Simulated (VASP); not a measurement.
# KRhO3 (Pm-3m) in VASP: single point with PBEsol

Aim: the single point of KRhO3 with PBEsol.

Program: VASP 6.6.1. These are calculated values, not measurements. Logs are shortened: lines on timing, memory, paths and dates and some standing lists are left out, and cuts for length are marked.

## Step 1: The cell of the first run

The structure is cubic, space group Pm-3m (No. 221). Conventional cell: a = 4.083 Å, b = 4.083 Å, c = 4.083 Å, α = 90.00°, β = 90.00°, γ = 90.00°. Within 3.8 Å of K (site symmetry m-3m) lie 12 O at 2.89 Å and 8 Rh at 3.54 Å. Rh (site symmetry m-3m) has 6 O at 2.04 Å within 2.7 Å. Within 2.7 Å of O (site symmetry 4/mmm) lie 2 Rh at 2.04 Å.

## Step 2: Single point, PBEsol

File INCAR:

```
SYSTEM = KRhO3
PREC = Accurate ; ENCUT = 600
EDIFF = 1E-6 ; ISMEAR = -1
SIGMA = 0.05 ; LREAL = .FALSE.
LASPH = .TRUE. ; NELM = 120
ALGO = Normal ; ISIF = 2
LWAVE = .FALSE. ; LCHARG = .TRUE.
GGA = PS ; LELF = .TRUE.
LVHAR = .TRUE. ; NBANDS = 29
GGA_COMPAT = .FALSE.
```

File KPOINTS:

```
regular mesh
0
G
  6 6 6
  0 0 0
```

File POSCAR:

```
KRhO3
1.0
    4.0826448905      0.0000000000      0.0000000000
    0.0000000000      4.0826448905      0.0000000000
    0.0000000000      0.0000000000      4.0826448905
K Rh O
1 1 3
Direct
    0.0000000000      0.0000000000      0.0000000000
    0.5000000000      0.5000000000      0.5000000000
    0.5000000000      0.5000000000      0.0000000000
    0.5000000000      0.0000000000      0.5000000000
    0.0000000000      0.5000000000      0.5000000000
```

Potentials or basis: VASP PAW PBE potentials, release 64 (K_sv, Rh_pv, O).

Started as:

```sh
$ cat potpaw_PBE.64/K_sv/POTCAR potpaw_PBE.64/Rh_pv/POTCAR potpaw_PBE.64/O/POTCAR > POTCAR
$ mpirun -np 1 vasp_std > vasp.out
```

OUTCAR:

```text
SYSTEM = KRhO3
   PREC = Accurate
   ENCUT = 600
   EDIFF = 1E-6
   ISMEAR = -1
   LREAL = .FALSE.
   LASPH = .TRUE.
   NELM = 120
   ISIF = 2
   GGA = PS

 ion  position               nearest neighbor table
   1  0.000  0.000  0.000-   3 2.89   4 2.89   5 2.89   4 2.89   5 2.89   3 2.89   5 2.89   5 2.89
                             3 2.89   4 2.89   4 2.89   3 2.89   2 3.54   2 3.54   2 3.54   2 3.54
   2  0.500  0.500  0.500-   3 2.04   4 2.04   5 2.04   3 2.04   4 2.04   5 2.04   1 3.54   1 3.54
                             1 3.54   1 3.54   1 3.54   1 3.54   1 3.54   1 3.54
   3  0.500  0.500  0.000-   2 2.04   2 2.04   1 2.89   1 2.89   1 2.89   1 2.89
   4  0.500  0.000  0.500-   2 2.04   2 2.04   1 2.89   1 2.89   1 2.89   1 2.89
   5  0.000  0.500  0.500-   2 2.04   2 2.04   1 2.89   1 2.89   1 2.89   1 2.89

  LATTYP: Found a simple cubic cell.
 ALAT       =     4.0826448905

  Lattice vectors:

 A1 = (   4.0826448905,   0.0000000000,   0.0000000000)
 A2 = (   0.0000000000,   4.0826448905,   0.0000000000)
 A3 = (   0.0000000000,   0.0000000000,   4.0826448905)

Analysis of symmetry for initial positions (statically):
=====================================================================
 Subroutine PRICEL returns:
 Original cell was already a primitive cell.

 Routine SETGRP: Setting up the symmetry group for a
 simple cubic supercell.

 Subroutine GETGRP returns: Found 48 space group operations
 (whereof 48 operations were pure point group operations)
 out of a pool of 48 trial point group operations.

The static configuration has the point symmetry O_h .

Analysis of symmetry for dynamics (positions and initial velocities):
=====================================================================
 Subroutine PRICEL returns:
 Original cell was already a primitive cell.

 Routine SETGRP: Setting up the symmetry group for a
 simple cubic supercell.

 Subroutine GETGRP returns: Found 48 space group operations
 (whereof 48 operations were pure point group operations)
 out of a pool of 48 trial point group operations.

The dynamic configuration has the point symmetry O_h .

 Subroutine INISYM returns: Found 48 space group operations
 (whereof 48 operations are pure point group operations),
 and found     1 'primitive' translations

----------------------------------------------------------------------------------------

[... 93 lines left out ...]
   EDIFF  = 0.1E-05   stopping-criterion for ELM
   LREAL  =      F    real-space projection
   EDIFFG = 0.1E-04   stopping-criterion for IOM
   NSW    =      0    number of steps for IOM
   IBRION =     -1    ionic relax: 0-MD 1-quasi-New 2-CG
   NFREE  =      0    steps in history (QN), initial steepest desc. (CG)
   ISIF   =      2    stress and relaxation
   ISYM   =      2    0-nonsym 1-usesym 2-fastsym
   POTIM  = 0.5000    time-step for ionic-motion
   TEBEG  =    0.0;   TEEND  =   0.0 temperature during run
   PSTRESS=    0.0 pullay stress
   NELECT =      42.0000    total number of electrons
   NUPDOWN=      -1.0000    fix difference up-down
   EMIN   =  10.00;   EMAX   =-10.00  energy-range for DOS
   EFERMI =   0.00;   METHOD = LEGACY
   ISMEAR =    -1;   SIGMA  =   0.05  broadening in eV -4-tet -1-fermi 0-gaus
   EFERMI_NEDOS =   21; number of points for ismear=-14 and -15
   IALGO  =     38    algorithm
   IMIX   =      4    mixing-type and parameters
     AMIX     =   0.40;   BMIX     =  1.00
     AMIX_MAG =   1.60;   BMIX_MAG =  1.00
  volume/ion in A,a.u.               =      13.61        91.84
  Fermi-wavevector in a.u.,A,eV,Ry     =   1.393851  2.633996 26.433676  1.942820
  Thomas-Fermi vector in A             =   2.517457
   LORBIT       =      0    0 simple, 1 ext, 2 COOP (PROOUT), +10 PAW based schemes
   GGA     = PS    functional components
   LHFCALC =     F    Hartree Fock is set to
   AEXX    =    0.0000 exact exchange contribution
   IVDW    =     0    specifies the selected vdW correction
   LEPSILON=     F    determine dielectric tensor
   LRPA    =     F    only Hartree local field effects (RPA)
 non-spin polarized calculation
  energy-cutoff  :      600.00
  volume of cell :       68.05
 maximum number of plane-waves:      2301
 NGX is ok and might be reduce to    36
   NGX = 17   NGY = 17   NGZ = 17

 number of electron      41.9999986 magnetization

 Free energy of the ion-electron system (eV)
  ---------------------------------------------------
  ext. energy  EPLUGINS =         0.00000000
  ---------------------------------------------------
  free energy    TOTEN  =       -28.72069521 eV

  energy without entropy =      -28.65721967  energy(sigma->0) =      -28.68895744

 E-fermi :   2.1565     XC(G=0): -10.7288

 val. band max:        2.1538945135   @ k =   0.3333   0.3333   0.3333
 cond. band min:       2.1896697128   @ k =   0.3333   0.3333   0.1667
 fundamental gap:      0.0357751994
 Fermi energy:         2.1564704990

 k-point     1 :       0.0000    0.0000    0.0000
  band No.  band energies     occupation
      1     -45.6503      2.00000
      2     -45.6503      2.00000
      3     -45.6503      2.00000
      4     -25.2346      2.00000
      5     -15.4761      2.00000
      6     -14.7116      2.00000
[... 629 lines left out ...]
     28      12.6524      0.00000
     29      14.0085      0.00000

------------------------ aborting loop because EDIFF is reached ----------------------------------------

  FORCE on cell =-STRESS in cart. coord.  units (eV):
  Direction    XX          YY          ZZ          XY          YZ          ZX
  --------------------------------------------------------------------------------------
  -------------------------------------------------------------------------------------
  Total       -6.8117466     -6.8117466     -6.8117466     -0.0000000     -0.0000000     -0.0000000
  in kB     -160.3777980   -160.3777980   -160.3777980     -0.0000000     -0.0000000     -0.0000000
  external PRESSURE =    -160.3777980 kB  Pullay stress =       0.0000000 kB

 VOLUME and BASIS-vectors are now :
 -----------------------------------------------------------------------------
  energy-cutoff  :      600.00
  volume of cell :       68.05
      direct lattice vectors                 reciprocal lattice vectors
     4.082644891  0.000000000  0.000000000     0.244939256  0.000000000  0.000000000
     0.000000000  4.082644891  0.000000000     0.000000000  0.244939256  0.000000000
     0.000000000  0.000000000  4.082644891     0.000000000  0.000000000  0.244939256

 POSITION                                       TOTAL-FORCE (eV/Angst)
 -----------------------------------------------------------------------------------
      0.00000      0.00000      0.00000         0.000000      0.000000      0.000000
      2.04132      2.04132      2.04132         0.000000      0.000000      0.000000
      2.04132      2.04132      0.00000         0.000000      0.000000      0.000000
      2.04132      0.00000      2.04132         0.000000      0.000000      0.000000
      0.00000      2.04132      2.04132         0.000000      0.000000      0.000000
 -----------------------------------------------------------------------------------
    total drift:                                0.000000      0.000000      0.000000

  FREE ENERGIE OF THE ION-ELECTRON SYSTEM (eV)
  ---------------------------------------------------
  free  energy   TOTEN  =       -28.7206952055 eV

  energy  without entropy=      -28.6572196749  energy(sigma->0) =      -28.68895744
```

stdout:

```text
POSCAR found type information on POSCAR K RhO
 POSCAR found :  3 types and       5 ions
 scaLAPACK will be used
 -----------------------------------------------------------------------------
|                                                                             |
|                                                                             |
|     You enforced a specific xc type in the INCAR file but a different       |
|     I HOPE YOU KNOW WHAT YOU ARE DOING!                                     |
|                                                                             |
 -----------------------------------------------------------------------------

 LDA part: xc-table for (Slater+PW92), standard interpolation
 POSCAR, INCAR and KPOINTS ok, starting setup
 FFT: planning ... GRIDC
 FFT: planning ... GRID_SOFT
 FFT: planning ... GRID
 WAVECAR not read
 entering main loop
```

It took 71 s on 1 thread of Intel Xeon 8481C, shared host; peak memory 0.23 GiB.

What came out:

```
Free energy            : -28.7207 eV
Pressure               : -16.0 GPa
Band gap on the k mesh : zero (bands 21 and 22 overlap by 1.59 eV)
```

Levels at points of the mesh, in eV from the Fermi level:
| k point | band 19 | band 20 | band 21 | band 22 | band 23 | band 24 |
| --- | --- | --- | --- | --- | --- | --- |
| (0.00, 0.00, 0.00) | -1.33 | -1.11 | -1.11 | -1.11 | -1.00 | -1.00 |
| (0.50, 0.00, 0.00) | -1.32 | -1.32 | -1.00 | 0.24 | 0.24 | 2.03 |
| (0.50, 0.50, 0.00) | -0.48 | 0.17 | 0.17 | 0.29 | 0.43 | 4.43 |
| (0.50, 0.50, 0.50) | -0.45 | 0.47 | 0.47 | 0.47 | 4.43 | 4.43 |

Caveat: the cell stands under tension; the PAW data sets were made with another functional, which shifts forces and pressure a little.

The gap in the log of VASP goes by the Fermi energy; the results here count the filled bands.